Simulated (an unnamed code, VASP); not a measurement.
**TiSe2: VASP beside the unnamed code**

One calculation is typed for both programs; each brings its own data sets. How far apart do they land? The cell is taken from a series of runs on this material, whose earlier steps may have relaxed, scaled, displaced or heated it; both programs get it as it stands.

Method: plane waves, with VASP 6.6.1 beside it; LDA, in the unnamed code.

## Step 1: The structure

The structure is trigonal, space group P-3m1 (No. 164). The conventional cell has a = 3.447 Å, b = 3.447 Å, c = 5.746 Å, α = 90.00°, β = 90.00°, γ = 120.00°. Nearest to Ti lie 6 Se at 2.51 Å. Nearest to Se lie 3 Ti at 2.51 Å. Farther neighbours and most contacts between anions are not listed.

As a file:

```cif
data_structure
_symmetry_space_group_name_H-M 'P 1'
_symmetry_Int_Tables_number 1
_cell_length_a 3.4466
_cell_length_b 3.4466
_cell_length_c 5.7464
_cell_angle_alpha 90.000
_cell_angle_beta 90.000
_cell_angle_gamma 120.000
_cell_volume 59.12
loop_
_atom_site_label
_atom_site_type_symbol
_atom_site_fract_x
_atom_site_fract_y
_atom_site_fract_z
_atom_site_occupancy
Ti1 Ti 0.00000 0.00000 0.00000 1
Se2 Se 0.33333 0.66667 0.26511 1
Se3 Se 0.66667 0.33333 0.73489 1
```

## Step 2: VASP: relaxation of cell and atoms, LDA

The relaxed volume is the usual yardstick between codes: in a stiff, nearly cubic crystal its relative difference is about their pressure difference at one cell divided by the bulk modulus.

Lines of VASP's logs that name or quote its potential files are left out.

INCAR reads:

```
SYSTEM = TiSe2
PREC = Accurate
ENCUT = 500
EDIFF = 1E-07
NELM = 120
ISMEAR = 0
SIGMA = 0.1
LREAL = .FALSE.
ALGO = Normal
GGA = CA
NBANDS = 18
LASPH = .TRUE.
LORBIT = 11
LWAVE = .FALSE.
LCHARG = .FALSE.
ISIF = 3
IBRION = 2
NSW = 80
EDIFFG = -0.005
GGA_COMPAT = .FALSE.
NELMIN = 4
KPAR = 2
```

POSCAR reads:

```
TiSe2
1.0
    3.4466350000      0.0000000000      0.0000000000
   -1.7233170000      2.9848730000      0.0000000000
    0.0000000000      0.0000000000      5.7463830000
Ti Se
1 2
Direct
    0.0000000000      0.0000000000      0.0000000000
    0.3333331808      0.6666665550      0.2651055455
    0.6666665291      0.3333334450      0.7348944545
```

KPOINTS reads:

```
Automatic mesh
0
Gamma
9 9 4
0 0 0
```

Potentials, in the order of the species: Ti_sv and Se (LDA family, release 64).

Run with:

```sh
$ mpirun -np 2 vasp_std
```

Numbers of over 12 decimals in the logs are rounded to 6 here.

Output:

```text
[banner, memory and clock lines left out]
running    2 mpi-ranks, on    1 nodes
 distrk:  each k-point on    1 cores,    2 groups
 distr:  one band on    1 cores,    1 groups

 POSCAR found type information on POSCAR TiSe
 POSCAR found :  2 types and       3 ions
 LDA part: xc-table for (Slater(with rela. corr.)+CA(PZ))
 , standard interpolation
 POSCAR, INCAR and KPOINTS ok, starting setup
 FFT: planning ... GRIDC
 FFT: planning ... GRID_SOFT
 FFT: planning ... GRID
 WAVECAR not read
 entering main loop
       N       E                     dE             d eps       ncg     rms          rms(c)
DAV:   1     0.193732651377E+03    0.19373E+03   -0.11290E+04  1548   0.129E+03
DAV:   2    -0.413191555349E+01   -0.19786E+03   -0.19295E+03  1664   0.335E+02
DAV:   3    -0.223337648247E+02   -0.18202E+02   -0.17766E+02  2260   0.945E+01
DAV:   4    -0.230074636922E+02   -0.67370E+00   -0.67210E+00  1944   0.170E+01
DAV:   5    -0.230298198993E+02   -0.22356E-01   -0.22350E-01  2326   0.286E+00    0.127E+01
DAV:   6    -0.218745519015E+02    0.11553E+01   -0.31773E+01  1784   0.428E+01    0.103E+01
DAV:   7    -0.205743356582E+02    0.13002E+01   -0.19603E+01  1968   0.308E+01    0.482E+00
DAV:   8    -0.203748318244E+02    0.19950E+00   -0.22049E+00  1788   0.117E+01    0.162E+00
DAV:   9    -0.203455021205E+02    0.29330E-01   -0.21065E-01  1800   0.376E+00    0.434E-01
DAV:  10    -0.203454762385E+02    0.25882E-04   -0.14498E-02  1910   0.103E+00    0.200E-01
DAV:  11    -0.203457270911E+02   -0.25085E-03   -0.70201E-03  2322   0.567E-01    0.162E-01
DAV:  12    -0.203453364119E+02    0.39068E-03   -0.19499E-03  2082   0.299E-01    0.310E-02
DAV:  13    -0.203453436045E+02   -0.71926E-05   -0.33271E-05  1746   0.513E-02    0.172E-02
DAV:  14    -0.203453383410E+02    0.52635E-05   -0.26567E-05  2288   0.352E-02    0.411E-03
DAV:  15    -0.203453383520E+02   -0.11046E-07   -0.78880E-07  1718   0.545E-03
   1 F= -.20345338E+02 E0= -.20343448E+02  d E =-.203453E+02
[...]
2 F= -.20345455E+02 E0= -.20343415E+02  d E =-.116806E-03
[...]
3 F= -.20346840E+02 E0= -.20344879E+02  d E =-.150157E-02
[...]
4 F= -.20347021E+02 E0= -.20345008E+02  d E =-.181185E-03
 trial-energy change:   -0.000181  1 .order   -0.000181   -0.000259   -0.000104
 step:   1.5031(harm=  1.5031)  dis= 0.00090  next Energy=   -20.347056 (dE=-0.216E-03)
 bond charge predicted
       N       E                     dE             d eps       ncg     rms          rms(c)
DAV:   1    -0.203472578328E+02   -0.23673E-03   -0.96817E-03  1654   0.115E+00    0.110E-01
DAV:   2    -0.203470922852E+02    0.16555E-03   -0.68064E-04  1686   0.264E-01    0.504E-02
DAV:   3    -0.203470563806E+02    0.35905E-04   -0.39295E-04  1812   0.103E-01    0.377E-02
DAV:   4    -0.203470319114E+02    0.24469E-04   -0.17084E-04  2106   0.106E-01    0.146E-02
DAV:   5    -0.203470321041E+02   -0.19264E-06   -0.79904E-06  1870   0.226E-02    0.872E-03
DAV:   6    -0.203470324667E+02   -0.36260E-06   -0.30715E-06  2544   0.113E-02    0.377E-03
DAV:   7    -0.203470325173E+02   -0.50677E-07   -0.17239E-07  1538   0.398E-03
   5 F= -.20347033E+02 E0= -.20344982E+02  d E =-.192596E-03
 curvature:  -0.79 expect dE=-0.880E-06 dE for cont linesearch -0.365E-09
 trial: gam= 0.00810 g(F)=  0.604E-06 g(S)=  0.514E-06 ort =-0.374E-06 (trialstep = 0.102E+01)
 search vector abs. value=  0.113E-05
 reached required accuracy - stopping structural energy minimisation
```

From OUTCAR (step 2):

```text
ion  position               nearest neighbor table
   1  0.000  0.000  0.000-   2 2.51   3 2.51   2 2.51   3 2.51   3 2.51   2 2.51
   2  0.333  0.667  0.265-   1 2.51   1 2.51   1 2.51
   3  0.667  0.333  0.735-   1 2.51   1 2.51   1 2.51

  LATTYP: Found a hexagonal cell.
 ALAT       =     3.4466350000
 C/A-ratio  =     1.6672444283

 Subroutine GETGRP returns: Found 12 space group operations
 (whereof 12 operations were pure point group operations)

The static configuration has the point symmetry D_3d.

 Found     43 irreducible k-points:

   k-points           NKPTS =     43   k-points in BZ     NKDIM =     43   number of bands    NBANDS=     18

   dimension x,y,z NGX =    28 NGY =   28 NGZ =   42
   dimension x,y,z NGXF=    56 NGYF=   56 NGZF=   84

   ENCUT  =  500.0 eV  36.75 Ry    6.06 a.u.   6.28  6.28 10.48*2*pi/ulx,y,z

   NELECT =      24.0000    total number of electrons

 k-points in reciprocal lattice and weights: Automatic mesh
   0.00000000  0.00000000  0.00000000       0.003
   0.11111111 -0.00000000  0.00000000       0.019
   0.22222222  0.00000000  0.00000000       0.019
   0.33333333 -0.00000000  0.00000000       0.019
   0.44444444  0.00000000  0.00000000       0.019
   0.11111111  0.11111111  0.00000000       0.019
   0.22222222  0.11111111  0.00000000       0.037
   0.33333333  0.11111111  0.00000000       0.037
   0.44444444  0.11111111  0.00000000       0.019
[...]
0.33333333  0.22222222  0.50000000       0.037
   0.33333333  0.33333333  0.50000000       0.006

 average (electrostatic) potential at core
       1 -75.6372       2 -58.4843       3 -58.4843

 E-fermi :   5.6642

 k-point     1 :       0.0000    0.0000    0.0000
  band No.  band energies     occupation
    ...
      5      -8.6856      2.00000
      6      -6.9334      2.00000
      7      -0.1645      2.00000
      8       3.4240      2.00000
      9       3.4240      2.00000
     10       6.2100      0.00000
     11       6.2264      0.00000
     12       6.2264      0.00000
     13       6.2630      0.00000
     14       6.4220      0.00000
    ...

 k-point     2 :       0.1111   -0.0000    0.0000
  band No.  band energies     occupation
    ...
      7       0.0301      2.00000
      8       3.0909      2.00000
      9       3.4634      2.00000
     10       4.9866      2.00000
     11       5.5533      1.88313
     12       6.0319      0.00000
     13       6.1946      0.00000
     14       6.7977      0.00000
     15       6.9399      0.00000
     16       8.9381      0.00000
    ...

 k-point     3 :       0.2222    0.0000    0.0000
  band No.  band energies     occupation
    ...
      8       2.3698      2.00000
      9       3.2242      2.00000
     10       3.5327      2.00000
     11       4.8853      2.00000
     12       5.1889      2.00000
     13       6.0379      0.00000
     14       7.0940      0.00000
     15       7.1733      0.00000
     16       9.1735      0.00000
     17       9.2988      0.00000
    ...

  Total        0.0015293      0.0015293      0.0052234      0.0000000      0.0000000     -0.0000000
  in kB        0.0412510      0.0412510      0.1408944      0.0000000      0.0000000     -0.0000000
  external PRESSURE =       0.0744655 kB  Pullay stress =       0.0000000 kB

  energy-cutoff  :      500.00
  volume of cell :       59.40
      direct lattice vectors                 reciprocal lattice vectors
     3.445089809 -0.000000000  0.000000000     0.290268195  0.167586398 -0.000000000
    -1.722544405  2.983534826 -0.000000000     0.000000000  0.335172893 -0.000000000
     0.000000000  0.000000000  5.778770970    -0.000000000 -0.000000000  0.173047177

 POSITION                                       TOTAL-FORCE (eV/Angst)
 -----------------------------------------------------------------------------------
      0.00000      0.00000      0.00000        -0.000000     -0.000000      0.000000
     -0.00000      1.98902      1.53597        -0.000000      0.000000     -0.002502
      1.72254      0.99451      4.24280         0.000000     -0.000000      0.002502
 -----------------------------------------------------------------------------------
    total drift:                                0.000343     -0.000000     -0.000000

  FREE ENERGIE OF THE ION-ELECTRON SYSTEM (eV)
  ---------------------------------------------------
  free  energy   TOTEN  =       -20.3470325173 eV

  energy  without entropy=      -20.3429318586  energy(sigma->0) =      -20.34498219

 reached required accuracy - stopping structural energy minimisation

 total charge
# of ion       s       p       d       tot
------------------------------------------
    1        2.188   6.177   1.923  10.288
    2        1.478   2.361   0.043   3.883
    3        1.478   2.361   0.043   3.883
--------------------------------------------------
tot          5.144  10.900   2.009  18.054

[... 3 further parts left out ...]
```

CONTCAR:

```
TiSe2
   1.00000000000000
     3.4450898087616069   -0.0000000002637605    0.0000000000000000
    -1.7225444048333860    2.9835348259025660   -0.0000000000000000
     0.0000000000000000    0.0000000000000000    5.7787709697344241
  Ti              Se
     1     2
Direct
     0.0000000000000000    0.0000000000000000    0.0000000000000000
     0.3333331807999969    0.6666665549999991    0.2657956561058386
     0.6666665290999987    0.3333334450000009    0.7342043438941614
```

(Continued in part 2 of 2.)

[Lines on the potential files, build, host, timing and source positions are cut from VASP's logs without a mark.]

[Logs are printed without paths, hosts, clocks, repeated set-up lines and the standing remarks that a program may print on its own settings, such as how far it seeks lower states.]

[Hosts, paths, dates, database ids (printed as entryN), source tags and the programs' standing remarks are cut or masked in the printed files.]

[VASP runs that did not converge can be left out without a line of their own.]
